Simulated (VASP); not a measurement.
# FeSi with SCAN: from relaxation to properties, part 3 of 10

How well does SCAN reproduce what experiment finds for FeSi? The cell is relaxed first, and properties follow on it. Left out of this account: 1 further run (phonons: its modes failed a check). The start is a computed cell from the Materials Project.

VASP 6.6.1, plane waves and PAW; the level of theory is named at each step.

Still holding for the runs below: The magnetic state follows from one typed start and may not be the lowest. The k-mesh is coarse for a metal.

So far. Step 2 (Full relaxation (SCAN)): It ends with a largest force of 0.005 eV/Å and a pressure of -0.03 GPa. Step 3 (Density, ELF and potential (SCAN)): In this run the pressure is -0.02 GPa, small enough to go on.

### 4. Band structure (SCAN)

Level of this step: SCAN, spin-polarised from a ferromagnetic start; plane waves and PAW (Fe, Si) (VASP).

Levels along the symmetry lines show where the bands peak and cross; KPOINTS_OPT computes them in the converged potential.

File INCAR:

```
SYSTEM = FeSi
PREC = Accurate
ENCUT = 400
EDIFF = 1E-06
NELM = 100
ISMEAR = 0
SIGMA = 0.05
LREAL = .FALSE.
ALGO = Normal
METAGGA = SCAN
LASPH = .TRUE.
NBANDS = 51
ISPIN = 2
MAGMOM = 1.207 1.207 1.207 1.207 -0.087 -0.087 -0.087 -0.087
LMAXMIX = 4
LORBIT = 11
LWAVE = .FALSE.
LCHARG = .FALSE.
KPAR = 4
```

File POSCAR:

```
FeSi
1.0
    4.4148076307      0.0000000000      0.0000000000
    0.0000000000      4.4148076307      0.0000000000
    0.0000000000      0.0000000000      4.4148076307
Fe Si
4 4
Direct
    0.8598900321      0.6401099679      0.3598900321
    0.6401099679      0.3598900321      0.8598900321
    0.3598900321      0.8598900321      0.6401099679
    0.1401099679      0.1401099679      0.1401099679
    0.1551726265      0.3448273735      0.6551726265
    0.3448273735      0.6551726265      0.1551726265
    0.6551726265      0.1551726265      0.3448273735
    0.8448273735      0.8448273735      0.8448273735
```

File KPOINTS:

```
Automatic mesh
0
Gamma
5 5 5
0 0 0
```

File KPOINTS_OPT:

```
Line mode
12
Line-mode
Reciprocal
  0.00000000   0.00000000   0.00000000 GAMMA
  0.00000000   0.50000000   0.00000000 X

  0.00000000   0.50000000   0.00000000 X
  0.50000000   0.50000000   0.00000000 M

  0.50000000   0.50000000   0.00000000 M
  0.00000000   0.00000000   0.00000000 GAMMA

  0.00000000   0.00000000   0.00000000 GAMMA
  0.50000000   0.50000000   0.50000000 R

  0.50000000   0.50000000   0.50000000 R
  0.00000000   0.50000000   0.00000000 X

  0.50000000   0.50000000   0.00000000 M
  0.50000000   0.50000000   0.50000000 R
```

PAW data sets: Fe and Si (PBE family, release 64).

The run is started by

```console
mpirun -np 4 vasp_std
```

The log of the run:

```text
[banner, memory and clock lines left out]
running    4 mpi-ranks, on    1 nodes
 distrk:  each k-point on    1 cores,    4 groups
 distr:  one band on    1 cores,    1 groups

 POSCAR found type information on POSCAR FeSi
 POSCAR found :  2 types and       8 ions
 [... a notice as in an earlier step ...]

 LDA part: xc-table for (None), standard interpolation
 POSCAR, INCAR and KPOINTS ok, starting setup
 FFT: planning ... GRIDC
 FFT: planning ... GRID_SOFT
 FFT: planning ... GRID
 WAVECAR not read
 entering main loop
       N       E                     dE             d eps       ncg     rms          rms(c)
DAV:   1     0.253083521164E+03    0.25308E+03   -0.15536E+04  2244   0.883E+02
DAV:   2    -0.100102693768E+03   -0.35319E+03   -0.31783E+03  2264   0.246E+02
DAV:   3    -0.128639818409E+03   -0.28537E+02   -0.25928E+02  2526   0.812E+01
DAV:   4    -0.129492159564E+03   -0.85234E+00   -0.84534E+00  2704   0.148E+01
DAV:   5    -0.129513449895E+03   -0.21290E-01   -0.21271E-01  2656   0.200E+00    0.380E+01
DAV:   6    -0.128246540134E+03    0.12669E+01   -0.57581E+01  2693   0.109E+02    0.320E+01
DAV:   7    -0.114723317193E+03    0.13523E+02   -0.24999E+01  2733   0.694E+01    0.851E+00
DAV:   8    -0.115622278746E+03   -0.89896E+00   -0.22883E+00  2334   0.678E+00    0.450E+00
DAV:   9    -0.115497396559E+03    0.12488E+00   -0.28115E-01  3282   0.514E+00    0.178E+00
DAV:  10    -0.115488375313E+03    0.90212E-02   -0.67882E-02  2818   0.160E+00    0.546E-01
DAV:  11    -0.115487819274E+03    0.55604E-03   -0.10841E-02  2674   0.685E-01    0.276E-01
DAV:  12    -0.115487000764E+03    0.81851E-03   -0.13065E-03  2480   0.206E-01    0.130E-01
DAV:  13    -0.115487159195E+03   -0.15843E-03   -0.25541E-04  2778   0.959E-02    0.594E-02
DAV:  14    -0.115487165617E+03   -0.64219E-05   -0.67451E-05  2866   0.578E-02    0.179E-02
DAV:  15    -0.115487174287E+03   -0.86697E-05   -0.12751E-05  2632   0.218E-02    0.907E-03
DAV:  16    -0.115487176206E+03   -0.19197E-05   -0.22520E-06  2140   0.887E-03    0.516E-03
DAV:  17    -0.115487175404E+03    0.80241E-06   -0.41468E-07  1428   0.479E-03
   1 F= -.11548718E+03 E0= -.11548520E+03  d E =-.395886E-02  mag=     4.1429
 Start KPOINTS_OPT (optional k-point list driver)
k-point batch [1-11\72]
       N       E                     dE             ncg
DAV:   1     0.730931384805E+04    0.29451E+04     2244
DAV:   2     0.354215063568E+04   -0.37672E+04     2260
DAV:   3     0.325086891341E+04   -0.29128E+03     2558
DAV:   4     0.324316656358E+04   -0.77023E+01     2640
DAV:   5     0.324299578636E+04   -0.17078E+00     2589
DAV:   6     0.324299024594E+04   -0.55404E-02     2704
DAV:   7     0.324299003293E+04   -0.21301E-03     2608
DAV:   8     0.324299002385E+04   -0.90859E-05     2672
DAV:   9     0.324299002351E+04   -0.33714E-06     1896
[...]
k-point batch [67-72\72]
       N       E                     dE             ncg
DAV:   1     0.105597931651E+05   -0.48343E+04     1224
DAV:   2     0.847633114750E+04   -0.20835E+04     1232
DAV:   3     0.831558015360E+04   -0.16075E+03     1387
DAV:   4     0.831092297154E+04   -0.46572E+01     1362
DAV:   5     0.831082026264E+04   -0.10271E+00     1434
DAV:   6     0.831081690333E+04   -0.33593E-02     1463
DAV:   7     0.831081677362E+04   -0.12970E-03     1458
DAV:   8     0.831081676811E+04   -0.55100E-05     1450
DAV:   9     0.831081676791E+04   -0.20153E-06      893
```

Run time: 2.5 min. Hardware: 4 MPI ranks of Intel Xeon 6975P-C (Granite Rapids), shared host; peak memory 1 GiB; 9.7 min of CPU time.

From OUTCAR (step 4):

```text
 Found     11 irreducible k-points:

   k-points           NKPTS =     11   k-points in BZ     NKDIM =     11   number of bands    NBANDS=     51

   NELECT =      48.0000    total number of electrons

 E-fermi :  10.1339

 k-point     2 :       0.2000    0.0000    0.0000
  band No.  band energies     occupation
    ...
     22       8.8858      1.00000
     23       8.9882      1.00000
     24       9.1655      1.00000
     25       9.6116      1.00000
     26       9.7523      1.00000
     27      10.6475      0.00000
     28      12.1539      0.00000
     29      12.2552      0.00000
     30      12.5358      0.00000
     31      12.8098      0.00000
    ...

 k-point     3 :       0.4000    0.0000    0.0000
  band No.  band energies     occupation
    ...
     22       8.7447      1.00000
     23       9.1201      1.00000
     24       9.1238      1.00000
     25       9.4405      1.00000
     26       9.4704      1.00000
     27      11.0634      0.00000
     28      11.4223      0.00000
     29      11.7718      0.00000
     30      11.9120      0.00000
     31      14.1027      0.00000
    ...

 k-point     4 :       0.2000    0.2000    0.0000
  band No.  band energies     occupation
    ...
     22       8.7307      1.00000
     23       8.9289      1.00000
     24       9.1364      1.00000
     25       9.4783      1.00000
     26       9.8050      1.00000
     27      10.7525      0.00000
     28      12.0415      0.00000
     29      12.1992      0.00000
     30      12.5075      0.00000
     31      12.9176      0.00000
    ...

 k-point     5 :       0.4000    0.2000    0.0000
  band No.  band energies     occupation
    ...
     22       8.5841      1.00000
     23       8.9460      1.00000
     24       9.1126      1.00000
     25       9.2868      1.00000
     26       9.5320      1.00000
     27      11.2836      0.00000
     28      11.7783      0.00000
     29      11.9686      0.00000
     30      12.5683      0.00000
     31      13.2229      0.00000
    ...

  Total       -0.0153952     -0.0153952     -0.0153952     -0.0000000      0.0000000     -0.0000000
  in kB       -0.2866566     -0.2866566     -0.2866566     -0.0000000      0.0000000     -0.0000000
  external PRESSURE =      -0.2866566 kB  Pullay stress =       0.0000000 kB

 POSITION                                       TOTAL-FORCE (eV/Angst)
 -----------------------------------------------------------------------------------
      3.79625      2.82596      1.58885         0.002676     -0.002676      0.002676
      2.82596      1.58885      3.79625        -0.002676      0.002676      0.002676
      1.58885      3.79625      2.82596         0.002676      0.002676     -0.002676
      0.61856      0.61856      0.61856        -0.002676     -0.002676     -0.002676
      0.68506      1.52235      2.89246         0.000693     -0.000693      0.000693
      1.52235      2.89246      0.68506        -0.000693      0.000693      0.000693
      2.89246      0.68506      1.52235         0.000693      0.000693     -0.000693
      3.72975      3.72975      3.72975        -0.000693     -0.000693     -0.000693
 -----------------------------------------------------------------------------------
    total drift:                               -0.000006     -0.000001     -0.000000

  FREE ENERGIE OF THE ION-ELECTRON SYSTEM (eV)
  ---------------------------------------------------
  free  energy   TOTEN  =      -115.4871754040 eV

  energy  without entropy=     -115.4832165429  energy(sigma->0) =     -115.48519597

[... 13 parts as in an earlier step ...]

[... 6 further parts left out ...]
```

This step gave:

```
SCF cycles : 17
bands      : 51
pressure   : -0.02867 GPa
```

Spin up. Electronic bands along the path, in eV, zero at the Fermi level; # counts the bands kept:

| point | #22 | #23 | #24 | #25 | #26 | #27 | #28 | #29 |
| --- | --- | --- | --- | --- | --- | --- | --- | --- |
| Γ | -1.17 | -1.17 | -0.25 | -0.25 | -0.25 | 2.89 | 2.89 | 2.89 |
| 0.55 of the way | -1.11 | -0.99 | -0.57 | -0.49 | 0.82 | 1.78 | 1.82 | 2.11 |
| X | -0.97 | -0.97 | -0.75 | -0.75 | 1.04 | 1.04 | 1.65 | 1.65 |
| 0.55 of the way | -1.19 | -1.19 | -0.53 | -0.53 | 0.87 | 0.87 | 2.71 | 2.71 |
| M | -1.41 | -1.41 | -0.15 | -0.15 | 0.55 | 0.55 | 2.37 | 2.37 |
| 0.55 of the way | -1.22 | -1.00 | -0.73 | -0.38 | 0.74 | 1.84 | 2.19 | 2.30 |
| Γ | -1.17 | -1.17 | -0.25 | -0.25 | -0.25 | 2.89 | 2.89 | 2.89 |
| 0.55 of the way | -1.46 | -1.18 | -0.85 | -0.41 | 0.39 | 1.43 | 2.11 | 3.49 |
| R | -1.48 | -1.48 | -0.44 | -0.44 | -0.44 | -0.44 | 5.85 | 5.85 |
| 0.45 of the way | -1.35 | -1.35 | -0.64 | -0.64 | 0.59 | 0.59 | 2.98 | 2.98 |
| X | -0.97 | -0.97 | -0.75 | -0.75 | 1.04 | 1.04 | 1.65 | 1.65 |
| jump to M | -1.41 | -1.41 | -0.15 | -0.15 | 0.55 | 0.55 | 2.37 | 2.37 |
| 0.45 of the way | -1.47 | -1.47 | -0.46 | -0.46 | 0.22 | 0.22 | 3.38 | 3.38 |
| R | -1.48 | -1.48 | -0.44 | -0.44 | -0.44 | -0.44 | 5.85 | 5.85 |

Of the projections kept (Fe, Si), the largest for each band there; the rest of the weight can lie on other orbitals:

| point | #22 | #23 | #24 | #25 | #26 | #27 | #28 | #29 |
| --- | --- | --- | --- | --- | --- | --- | --- | --- |
| Γ | Fe 0.99 | Fe 0.99 | Fe 0.95 | Fe 0.95 | Fe 0.95 | Fe 0.59 | Fe 0.59 | Fe 0.59 |
| X | Fe 0.98 | Fe 0.98 | Fe 0.96 | Fe 0.96 | Fe 0.88 | Fe 0.88 | Fe 0.81 | Fe 0.81 |
| M | Fe 0.99 | Fe 0.99 | Fe 0.90 | Fe 0.90 | Fe 0.86 | Fe 0.86 | Fe 0.76 | Fe 0.76 |
| Γ | Fe 0.99 | Fe 0.99 | Fe 0.95 | Fe 0.95 | Fe 0.95 | Fe 0.59 | Fe 0.59 | Fe 0.59 |
| R | Fe 0.99 | Fe 0.99 | Fe 0.95 | Fe 0.95 | Fe 0.95 | Fe 0.95 | Si 0.76 | Si 0.76 |
| X | Fe 0.98 | Fe 0.98 | Fe 0.96 | Fe 0.96 | Fe 0.88 | Fe 0.88 | Fe 0.81 | Fe 0.81 |

Spin down. The electronic bands at the labelled points (eV, zero at the Fermi level; # counts the bands kept):

| point | #18 | #19 | #20 | #21 | #22 | #23 | #24 | #25 |
| --- | --- | --- | --- | --- | --- | --- | --- | --- |
| Γ | -1.97 | 0.12 | 0.12 | 0.12 | 0.42 | 0.42 | 1.54 | 1.54 |
| 0.55 of the way | -1.52 | -0.40 | -0.07 | 0.24 | 0.39 | 0.44 | 1.10 | 1.35 |
| X | -0.93 | -0.93 | 0.01 | 0.01 | 0.40 | 0.40 | 1.05 | 1.05 |
| 0.55 of the way | -0.83 | -0.83 | -0.33 | -0.33 | 0.21 | 0.21 | 1.22 | 1.22 |
| M | -0.84 | -0.84 | -0.77 | -0.77 | 0.08 | 0.08 | 1.39 | 1.39 |
| 0.55 of the way | -1.43 | -0.35 | -0.22 | 0.03 | 0.29 | 0.40 | 1.05 | 1.40 |
| Γ | -1.97 | 0.12 | 0.12 | 0.12 | 0.42 | 0.42 | 1.54 | 1.54 |
| 0.55 of the way | -1.03 | -0.52 | -0.33 | -0.09 | -0.08 | 0.19 | 1.07 | 1.32 |
| R | -0.40 | -0.40 | -0.36 | -0.36 | -0.36 | -0.36 | 1.29 | 1.29 |
| 0.45 of the way | -0.76 | -0.76 | -0.34 | -0.34 | 0.04 | 0.04 | 1.18 | 1.18 |
| X | -0.93 | -0.93 | 0.01 | 0.01 | 0.40 | 0.40 | 1.05 | 1.05 |
| jump to M | -0.84 | -0.84 | -0.77 | -0.77 | 0.08 | 0.08 | 1.39 | 1.39 |
| 0.45 of the way | -0.67 | -0.67 | -0.61 | -0.61 | -0.02 | -0.02 | 1.27 | 1.27 |
| R | -0.40 | -0.40 | -0.36 | -0.36 | -0.36 | -0.36 | 1.29 | 1.29 |

Of the projections kept (Fe, Si), the largest for each band there; the rest of the weight can lie on other orbitals:

| point | #18 | #19 | #20 | #21 | #22 | #23 | #24 | #25 |
| --- | --- | --- | --- | --- | --- | --- | --- | --- |
| Γ | Fe 0.91 | Fe 0.98 | Fe 0.98 | Fe 0.98 | Fe 1.00 | Fe 1.00 | Fe 0.97 | Fe 0.97 |
| X | Fe 0.98 | Fe 0.98 | Fe 0.99 | Fe 0.99 | Fe 0.98 | Fe 0.98 | Fe 0.98 | Fe 0.98 |
| M | Fe 0.99 | Fe 0.99 | Fe 0.96 | Fe 0.96 | Fe 0.99 | Fe 0.99 | Fe 0.96 | Fe 0.96 |
| Γ | Fe 0.91 | Fe 0.98 | Fe 0.98 | Fe 0.98 | Fe 1.00 | Fe 1.00 | Fe 0.97 | Fe 0.97 |
| R | Fe 0.99 | Fe 0.99 | Fe 0.97 | Fe 0.97 | Fe 0.97 | Fe 0.97 | Fe 0.95 | Fe 0.95 |
| X | Fe 0.98 | Fe 0.98 | Fe 0.99 | Fe 0.99 | Fe 0.98 | Fe 0.98 | Fe 0.98 | Fe 0.98 |

There is no gap at this level.

Spin up: of the bands kept, 2 cross the Fermi level on this path. Spin down: of the bands kept, 5 cross the Fermi level on this path.

(Continued in part 4 of 10.)

[Lines on the potential files, build, host, timing and source positions are cut from VASP's logs without a mark.]

[Logs are printed without paths, hosts, clocks, repeated set-up lines and the standing remarks that a program may print on its own settings, such as how far it seeks lower states.]

[Hosts, paths, dates, database ids (printed as entryN), source tags and the programs' standing remarks are cut or masked in the printed files.]

[A measured line is paired with the nearest computed mode of its activity, which favours agreement.]

[In band tables of VASP the shares of atoms and orbitals are scaled to a sum of 1 inside the atoms' spheres.]
